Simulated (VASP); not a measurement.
**Rb6As2F11 (a cell with a defect): single point with PBE+D3(BJ)**

Crystal: Rb6As2F11 (a cell with a defect).

```
Rb As F
1.0
    -3.20228    5.08422    6.76917
     5.63429   -1.92462    6.76917
     5.52987    7.00884    0.00000
Rb As F
6 2 11
Cartesian
  3.7464 5.6481 2.8718
  5.7711 1.6050 8.0979
  0.4769 4.8331 7.3388
  4.2679 4.5224 10.6614
  1.9613 8.8597 5.7530
  7.5039 4.8787 5.7566
  0.1493 -0.0905 0.1151
  4.1598 5.2510 6.8813
  5.6080 -2.0846 4.6891
  5.7412 5.1164 7.7701
  -1.6745 3.7034 6.0711
  3.2433 6.8600 7.6457
  2.5781 4.8214 0.8605
  5.0829 6.0835 5.3787
  0.9254 6.5415 5.3019
  3.4088 12.3997 8.5919
  5.3250 3.0410 5.7002
  9.7067 6.0993 7.7658
  3.5458 4.0385 8.0636
```

```yaml
Program: VASP 6.6.1
Task: single point
Functional: PBE
Dispersion: D3(BJ)
Potentials_or_basis: VASP PAW PBE potentials, release 64 (Rb_sv, As, F)
Cutoff: 520 eV
k_mesh: 1 × 1 × 1
Occupations: fermi-dirac, width 0.05 eV
Spin: no spin polarisation
```

The pressure is -0.5 GPa and the largest force is 2.577 eV/Å. The band gap on the k mesh is none (metal or under the smearing width). The dispersion energy per atom is -0.077 eV.

Forces in eV/Å, atoms in the order of the input:
```
Rb   0.183  0.276  0.371
Rb  -0.015  0.154 -0.535
Rb   0.217  0.129  0.001
Rb   0.222  0.351  0.125
Rb  -0.142 -0.228  0.093
Rb   0.320 -0.338  0.001
As  -0.179  0.468 -0.423
As  -0.311  0.411 -2.349
F   -1.122  0.137  0.445
F   -0.177  0.638  0.517
F    0.608  0.195  1.000
F    0.717 -0.656  0.106
F   -0.087 -0.339 -0.345
F    0.469  0.743 -0.308
F   -0.148 -0.328 -0.156
F    0.117 -0.363 -0.407
F   -0.114  0.463  0.371
F    0.429 -0.275 -0.406
F   -0.987 -1.438  1.898
```

Stress tensor (GPa, compression positive):
```
-0.30  0.92  0.27
 0.92 -0.82 -0.58
 0.27 -0.58 -0.34
```

Levels at points of the mesh, in eV from the Fermi level:
| k point | band 66 | band 67 | band 68 | band 69 | band 70 | band 71 | band 72 | band 73 | band 74 | band 75 |
| --- | --- | --- | --- | --- | --- | --- | --- | --- | --- | --- |
| (0.00, 0.00, 0.00) | -2.23 | -2.15 | -1.57 | -1.51 | -1.43 | 0.00 | 2.34 | 2.47 | 2.63 | 3.37 |

Run time: 4.8 min on 1 thread of Intel(R) Xeon(R) Platinum 8559C (Emerald Rapids) (shared host), peak memory 0.68 GiB.

Caveat: an odd number of electrons without spin polarisation forces a metal; a magnetic or distorted state may lie lower.
